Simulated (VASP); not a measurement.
Here is a VASP 6.6.1 calculation.

File INCAR:

```
PREC     = Accurate       # precision mode
ENCUT    = 520            # plane-wave cutoff, eV
EDIFF    = 1E-7           # SCF threshold, eV
ISMEAR   = -1             # smearing method
SIGMA    = 0.01           # smearing width, eV
LREAL    = Auto         
LASPH    = True           # aspherical terms in the spheres
NELM     = 100            # most SCF steps
ALGO     = Fast           # electronic algorithm
ISIF     = 2              # what is computed and relaxed
LWAVE    = False          # write WAVECAR
LCHARG   = False          # write CHGCAR
GGA      = PE             # functional
NELECT   = 194.0        
NBANDS   = 114            # bands
```

The input KPOINTS:

```
Automatic mesh
0
Gamma
  3 3 3
```

File POSCAR:

```
Ca7AgF16
1.0
    0.0000000000      5.4620000000      5.4620000000
    5.4620000000      0.0000000000      5.4620000000
    5.4620000000      5.4620000000      0.0000000000
Ag Ca F
1 7 16
Direct
    0.0000000000      0.0000000000      0.0000000000
    0.0000000000      0.0000000000      0.5000000000
    0.0000000000      0.5000000000      0.0000000000
    0.0000000000      0.5000000000      0.5000000000
    0.5000000000      0.0000000000      0.0000000000
    0.5000000000      0.0000000000      0.5000000000
    0.5000000000      0.5000000000      0.0000000000
    0.5000000000      0.5000000000      0.5000000000
    0.1326869888      0.1326869888      0.1326869888
    0.1326869888      0.1326869888      0.6019390335
    0.1326869888      0.6019390335      0.1326869888
    0.1323377023      0.6225540992      0.6225540992
    0.6019390335      0.1326869888      0.1326869888
    0.6225540992      0.1323377023      0.6225540992
    0.6225540992      0.6225540992      0.1323377023
    0.6225540992      0.6225540992      0.6225540992
    0.3774459008      0.3774459008      0.3774459008
    0.3774459008      0.3774459008      0.8676622977
    0.3774459008      0.8676622977      0.3774459008
    0.3980609665      0.8673130112      0.8673130112
    0.8676622977      0.3774459008      0.3774459008
    0.8673130112      0.3980609665      0.8673130112
    0.8673130112      0.8673130112      0.3980609665
    0.8673130112      0.8673130112      0.8673130112
```

Potentials or basis: VASP PAW PBE potentials, release 64 (Ag, Ca_sv, F).

The run is started by

```sh
$ cat potpaw_PBE.64/Ag/POTCAR potpaw_PBE.64/Ca_sv/POTCAR potpaw_PBE.64/F/POTCAR > POTCAR
$ mpirun -np 1 vasp_std > vasp.out
```

**Question.** Predict the band gap on the k mesh.

**Answer.** 4.06 eV, indirect (least direct gap 4.08 eV).

**Question.** Predict the largest force.

**Answer.** 0.055 eV/Å.

Forces on the atoms (eV/Å):
```
Ag   0.000  0.000  0.000
Ca   0.000  0.000  0.000
Ca   0.000  0.000  0.000
Ca   0.000  0.000  0.000
Ca   0.000  0.000  0.000
Ca   0.000  0.000  0.000
Ca   0.000  0.000  0.000
Ca   0.000  0.000  0.000
F   -0.008 -0.008 -0.008
F    0.008  0.008 -0.008
F    0.008 -0.008  0.008
F    0.032 -0.032 -0.032
F   -0.008  0.008  0.008
F   -0.032  0.032 -0.032
F   -0.032 -0.032  0.032
F    0.032  0.032  0.032
F   -0.032 -0.032 -0.032
F    0.032  0.032 -0.032
F    0.032 -0.032  0.032
F    0.008 -0.008 -0.008
F   -0.032  0.032  0.032
F   -0.008  0.008 -0.008
F   -0.008 -0.008  0.008
F    0.008  0.008  0.008
```

Caveat: the cell carries a net charge on a neutralising background, which shifts energy and pressure; the cell is charged against a uniform background, so pressure and absolute levels hang on convention. A hybrid or GW would open this gap; PBE tends to underestimate it.

The PBE single point behind this (24 atoms in its input) needed 19 min of wall time on one MPI rank of Intel Xeon Platinum 8559C (Emerald Rapids). The host was shared with other jobs, which can slow a run.
